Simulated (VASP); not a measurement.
# LaAl2 (Fd-3m) in VASP: further runs, part 2 of 2

VASP 6.6.1. Earlier steps stand in the parts before.

## Step 3: Single point, PBEsol

File INCAR:

```
SYSTEM = LaAl2
PREC = Accurate
ENCUT = 520
EDIFF = 1E-7
ISMEAR = -1
SIGMA = 0.15
LREAL = .False.
LASPH = .True.
NELM = 60
ALGO = Normal
ISIF = 2
LWAVE = .False.
LCHARG = .False.
GGA = PS
NBANDS = 26
```

File KPOINTS:

```
Automatic mesh
0
Gamma
  5 5 5
  0 0 0
```

File POSCAR:

```
LaAl2
1.0
    0.0000000000      4.0644640000      4.0644640000
    4.0644640000      0.0000000000      4.0644640000
    4.0644640000      4.0644640000      0.0000000000
La Al
2 4
Direct
    0.0000000000      0.0000000000      0.0000000000
    0.2500000000      0.2500000000      0.2500000000
    0.6250000000      0.6250000000      0.6250000000
    0.1250000000      0.6250000000      0.6250000000
    0.6250000000      0.1250000000      0.6250000000
    0.6250000000      0.6250000000      0.1250000000
```

Potentials or basis: VASP PAW PBE potentials, release 64 (La, Al).

The run is started by

```bash
$ cat potpaw_PBE.64/La/POTCAR potpaw_PBE.64/Al/POTCAR > POTCAR
$ mpirun -np 1 vasp_std > vasp.out
```

OUTCAR:

```text
SYSTEM = LaAl2
   PREC = Accurate
   ENCUT = 520
   EDIFF = 1E-7
   ISMEAR = -1
   LREAL = .False.
   LASPH = .True.
   NELM = 60
   ISIF = 2
   GGA = PS

 ion  position               nearest neighbor table
   1  0.000  0.000  0.000-   3 3.37   5 3.37   6 3.37   3 3.37   4 3.37   6 3.37   3 3.37   4 3.37
                             5 3.37   6 3.37   5 3.37   4 3.37   2 3.52   2 3.52   2 3.52   2 3.52
   2  0.250  0.250  0.250-   4 3.37   5 3.37   6 3.37   3 3.37   3 3.37   4 3.37   6 3.37   3 3.37
                             5 3.37   6 3.37   4 3.37   5 3.37   1 3.52   1 3.52   1 3.52   1 3.52
   3  0.625  0.625  0.625-   4 2.87   5 2.87   6 2.87   6 2.87   5 2.87   4 2.87   1 3.37   2 3.37
                             1 3.37   2 3.37   1 3.37   2 3.37
   4  0.125  0.625  0.625-   3 2.87   6 2.87   5 2.87   3 2.87   5 2.87   6 2.87   2 3.37   2 3.37
                             1 3.37   1 3.37   2 3.37   1 3.37
   5  0.625  0.125  0.625-   3 2.87   6 2.87   3 2.87   4 2.87   6 2.87   4 2.87   2 3.37   1 3.37
                             1 3.37   2 3.37   2 3.37   1 3.37
   6  0.625  0.625  0.125-   3 2.87   3 2.87   4 2.87   5 2.87   5 2.87   4 2.87   1 3.37   2 3.37
                             1 3.37   2 3.37   1 3.37   2 3.37

  LATTYP: Found a face centered cubic cell.
 ALAT       =     8.1289280000

  Lattice vectors:

 A1 = (   0.0000000000,   4.0644640000,   4.0644640000)
 A2 = (   4.0644640000,   0.0000000000,   4.0644640000)
 A3 = (   4.0644640000,   4.0644640000,   0.0000000000)

Analysis of symmetry for initial positions (statically):
=====================================================================
 Subroutine PRICEL returns:
 Original cell was already a primitive cell.

 Routine SETGRP: Setting up the symmetry group for a
 face centered cubic supercell.

 Subroutine GETGRP returns: Found 48 space group operations
 (whereof 24 operations were pure point group operations)
 out of a pool of 48 trial point group operations.

The static configuration has the point symmetry T_d .
 The point group associated with its full space group is O_h .

Analysis of symmetry for dynamics (positions and initial velocities):
=====================================================================
 Subroutine PRICEL returns:
 Original cell was already a primitive cell.

 Routine SETGRP: Setting up the symmetry group for a
 face centered cubic supercell.

 Subroutine GETGRP returns: Found 48 space group operations
 (whereof 24 operations were pure point group operations)
 out of a pool of 48 trial point group operations.

The dynamic configuration has the point symmetry T_d .
 The point group associated with its full space group is O_h .

 Subroutine INISYM returns: Found 48 space group operations
 (whereof 24 operations are pure point group operations),
 and found     1 'primitive' translations

----------------------------------------------------------------------------------------

                                     Primitive cell

  volume of cell :     134.2888

  direct lattice vectors                    reciprocal lattice vectors
     0.000000000  4.064464000  4.064464000    -0.123017451  0.123017451  0.123017451
     4.064464000  0.000000000  4.064464000     0.123017451 -0.123017451  0.123017451
[... 51 lines left out ...]
  0.200000  0.000000  0.000000      8.000000
  0.400000  0.000000  0.000000      8.000000
  0.200000  0.200000  0.000000      6.000000
  0.400000  0.200000  0.000000     24.000000
 -0.400000  0.200000  0.000000     24.000000
 -0.200000  0.200000  0.000000     12.000000
  0.400000  0.400000  0.000000      6.000000
 -0.400000  0.400000  0.000000     12.000000
 -0.400000  0.400000  0.200000     24.000000
   k-points           NKPTS =     10   k-points in BZ     NKDIM =     10   number of bands    NBANDS=     26
   number of dos      NEDOS =    301   number of ions     NIONS =      6
   total plane-waves  NPLWV = 110592
   dimension x,y,z NGX =    48 NGY =   48 NGZ =   48
   dimension x,y,z NGXF=    96 NGYF=   96 NGZF=   96
   ions per type =               2   4
   NGX,Y,Z   is equivalent  to a cutoff of  13.88, 13.88, 13.88 a.u.
   NGXF,Y,Z  is equivalent  to a cutoff of  27.77, 27.77, 27.77 a.u.
 SYSTEM =  LaAl2
   PREC   = accura    normal or accurate (medium, high low for compatibility)
   ISTART =      0    job   : 0-new  1-cont  2-samecut
   ICHARG =      2    charge: 1-file 2-atom 10-const
   ISPIN  =      1    spin polarized calculation?
   LNONCOLLINEAR =      F non collinear calculations
   LSORBIT =      F    spin-orbit coupling
   LASPH  =      T    aspherical Exc in radial PAW
   ENCUT  =  520.0 eV  38.22 Ry    6.18 a.u.  10.69 10.69 10.69*2*pi/ulx,y,z
   NELM   =     60;   NELMIN=  2; NELMDL= -5     # of ELM steps
   EDIFF  = 0.1E-06   stopping-criterion for ELM
   LREAL  =      F    real-space projection
   EDIFFG = 0.1E-05   stopping-criterion for IOM
   NSW    =      0    number of steps for IOM
   IBRION =     -1    ionic relax: 0-MD 1-quasi-New 2-CG
   NFREE  =      0    steps in history (QN), initial steepest desc. (CG)
   ISIF   =      2    stress and relaxation
   ISYM   =      2    0-nonsym 1-usesym 2-fastsym
   POTIM  = 0.5000    time-step for ionic-motion
   TEBEG  =    0.0;   TEEND  =   0.0 temperature during run
   PSTRESS=    0.0 pullay stress
   NELECT =      34.0000    total number of electrons
   NUPDOWN=      -1.0000    fix difference up-down
   EMIN   =  10.00;   EMAX   =-10.00  energy-range for DOS
   EFERMI =   0.00;   METHOD = LEGACY
   ISMEAR =    -1;   SIGMA  =   0.15  broadening in eV -4-tet -1-fermi 0-gaus
   EFERMI_NEDOS =   21; number of points for ismear=-14 and -15
   IALGO  =     38    algorithm
   IMIX   =      4    mixing-type and parameters
     AMIX     =   0.40;   BMIX     =  1.00
     AMIX_MAG =   1.60;   BMIX_MAG =  1.00
  volume/ion in A,a.u.               =      22.38       151.04
  Fermi-wavevector in a.u.,A,eV,Ry     =   1.035670  1.957132 14.593763  1.072611
  Thomas-Fermi vector in A             =   2.170024
   LORBIT       =      0    0 simple, 1 ext, 2 COOP (PROOUT), +10 PAW based schemes
   GGA     = PS    functional components
   LHFCALC =     F    Hartree Fock is set to
   AEXX    =    0.0000 exact exchange contribution
   IVDW    =     0    specifies the selected vdW correction
   LEPSILON=     F    determine dielectric tensor
   LRPA    =     F    only Hartree local field effects (RPA)
 non-spin polarized calculation
  energy-cutoff  :      520.00
  volume of cell :      134.29
 maximum number of plane-waves:      3695
 NGX is ok and might be reduce to    48
   NGX = 21   NGY = 21   NGZ = 21

 number of electron      33.9999999 magnetization

 Free energy of the ion-electron system (eV)
  ---------------------------------------------------
  ext. energy  EPLUGINS =         0.00000000
  ---------------------------------------------------
  free energy    TOTEN  =       -30.17512160 eV

  energy without entropy =      -29.90223281  energy(sigma->0) =      -30.03867721

 E-fermi :   8.0604     XC(G=0): -10.1693

 val. band max:        7.9510256906   @ k =   0.4000   0.0000   0.0000
 cond. band min:       8.0699411691   @ k =  -0.2000   0.2000   0.0000
 fundamental gap:      0.1189154785
 Fermi energy:         8.0603529549

 k-point     1 :       0.0000    0.0000    0.0000
  band No.  band energies     occupation
      1     -24.4809      2.00000
      2     -24.2099      2.00000
      3      -8.4902      2.00000
      4      -8.4902      2.00000
      5      -8.4902      2.00000
      6      -7.8933      2.00000
[... 279 lines left out ...]
     25      10.2547      0.00000
     26      10.2944      0.00000

------------------------ aborting loop because EDIFF is reached ----------------------------------------

  FORCE on cell =-STRESS in cart. coord.  units (eV):
  Direction    XX          YY          ZZ          XY          YZ          ZX
  --------------------------------------------------------------------------------------
  -------------------------------------------------------------------------------------
  Total       -1.3742359     -1.3742359     -1.3742359      0.0000000      0.0000000      0.0000000
  in kB      -16.3957779    -16.3957779    -16.3957779      0.0000000      0.0000000      0.0000000
  external PRESSURE =     -16.3957779 kB  Pullay stress =       0.0000000 kB

 VOLUME and BASIS-vectors are now :
 -----------------------------------------------------------------------------
  energy-cutoff  :      520.00
  volume of cell :      134.29
      direct lattice vectors                 reciprocal lattice vectors
     0.000000000  4.064464000  4.064464000    -0.123017451  0.123017451  0.123017451
     4.064464000  0.000000000  4.064464000     0.123017451 -0.123017451  0.123017451
     4.064464000  4.064464000  0.000000000     0.123017451  0.123017451 -0.123017451

 POSITION                                       TOTAL-FORCE (eV/Angst)
 -----------------------------------------------------------------------------------
      0.00000      0.00000      0.00000        -0.000000     -0.000000     -0.000000
      2.03223      2.03223      2.03223         0.000000      0.000000      0.000000
      5.08058      5.08058      5.08058        -0.000000      0.000000     -0.000000
      5.08058      3.04835      3.04835        -0.000000     -0.000000     -0.000000
      3.04835      5.08058      3.04835        -0.000000     -0.000000     -0.000000
      3.04835      3.04835      5.08058        -0.000000      0.000000     -0.000000
 -----------------------------------------------------------------------------------
    total drift:                               -0.000000     -0.000000     -0.000000

  FREE ENERGIE OF THE ION-ELECTRON SYSTEM (eV)
  ---------------------------------------------------
  free  energy   TOTEN  =       -30.1751216019 eV

  energy  without entropy=      -29.9022328122  energy(sigma->0) =      -30.03867721
```

OSZICAR:

```text
N       E                     dE             d eps       ncg     rms          rms(c)
DAV:   1     0.312919469824E+03    0.31292E+03   -0.11630E+04   520   0.158E+03
DAV:   2     0.168243677302E+02   -0.29610E+03   -0.28618E+03   800   0.280E+02
DAV:   3    -0.272469337812E+02   -0.44071E+02   -0.42566E+02   876   0.145E+02
DAV:   4    -0.301811904905E+02   -0.29343E+01   -0.28730E+01  1032   0.351E+01
DAV:   5    -0.303852121006E+02   -0.20402E+00   -0.20189E+00   832   0.815E+00    0.487E+00
DAV:   6    -0.302484567619E+02    0.13676E+00   -0.54391E-01  1000   0.423E+00    0.264E+00
DAV:   7    -0.301815646326E+02    0.66892E-01   -0.57191E-02   824   0.147E+00    0.799E-01
DAV:   8    -0.301741579097E+02    0.74067E-02   -0.19709E-02   944   0.100E+00    0.204E-01
DAV:   9    -0.301747515474E+02   -0.59364E-03   -0.22995E-03   984   0.350E-01    0.828E-02
DAV:  10    -0.301749925632E+02   -0.24102E-03   -0.10163E-03   840   0.173E-01    0.423E-02
DAV:  11    -0.301750692833E+02   -0.76720E-04   -0.41143E-04  1024   0.107E-01    0.386E-02
DAV:  12    -0.301751085976E+02   -0.39314E-04   -0.28519E-04   824   0.102E-01    0.119E-02
DAV:  13    -0.301751193263E+02   -0.10729E-04   -0.99966E-05  1040   0.542E-02    0.626E-03
DAV:  14    -0.301751211109E+02   -0.17846E-05   -0.24112E-05   872   0.254E-02    0.161E-03
DAV:  15    -0.301751214185E+02   -0.30760E-06   -0.35060E-06   968   0.147E-02    0.251E-03
DAV:  16    -0.301751215549E+02   -0.13634E-06   -0.23357E-06   864   0.883E-03    0.455E-04
DAV:  17    -0.301751216019E+02   -0.47020E-07   -0.37306E-07   808   0.401E-03
   1 F= -.30175122E+02 E0= -.30038677E+02  d E =-.272889E+00
```

Run time: 90 s. Hardware: 1 thread of AMD EPYC 7R13 (Zen 3), shared host; peak memory 0.3 GiB.

What came out:

* Free energy: -30.1751 eV
* Pressure: -1.6 GPa
* Band gap on the k mesh: zero (band 17 reaches 8.27 eV, above the bottom of band 18 at 6.12 eV)

Caveat: the PAW data sets were made with another functional, which shifts forces and pressure a little; spin-orbit coupling is left out, which moves the levels of the heavy elements.
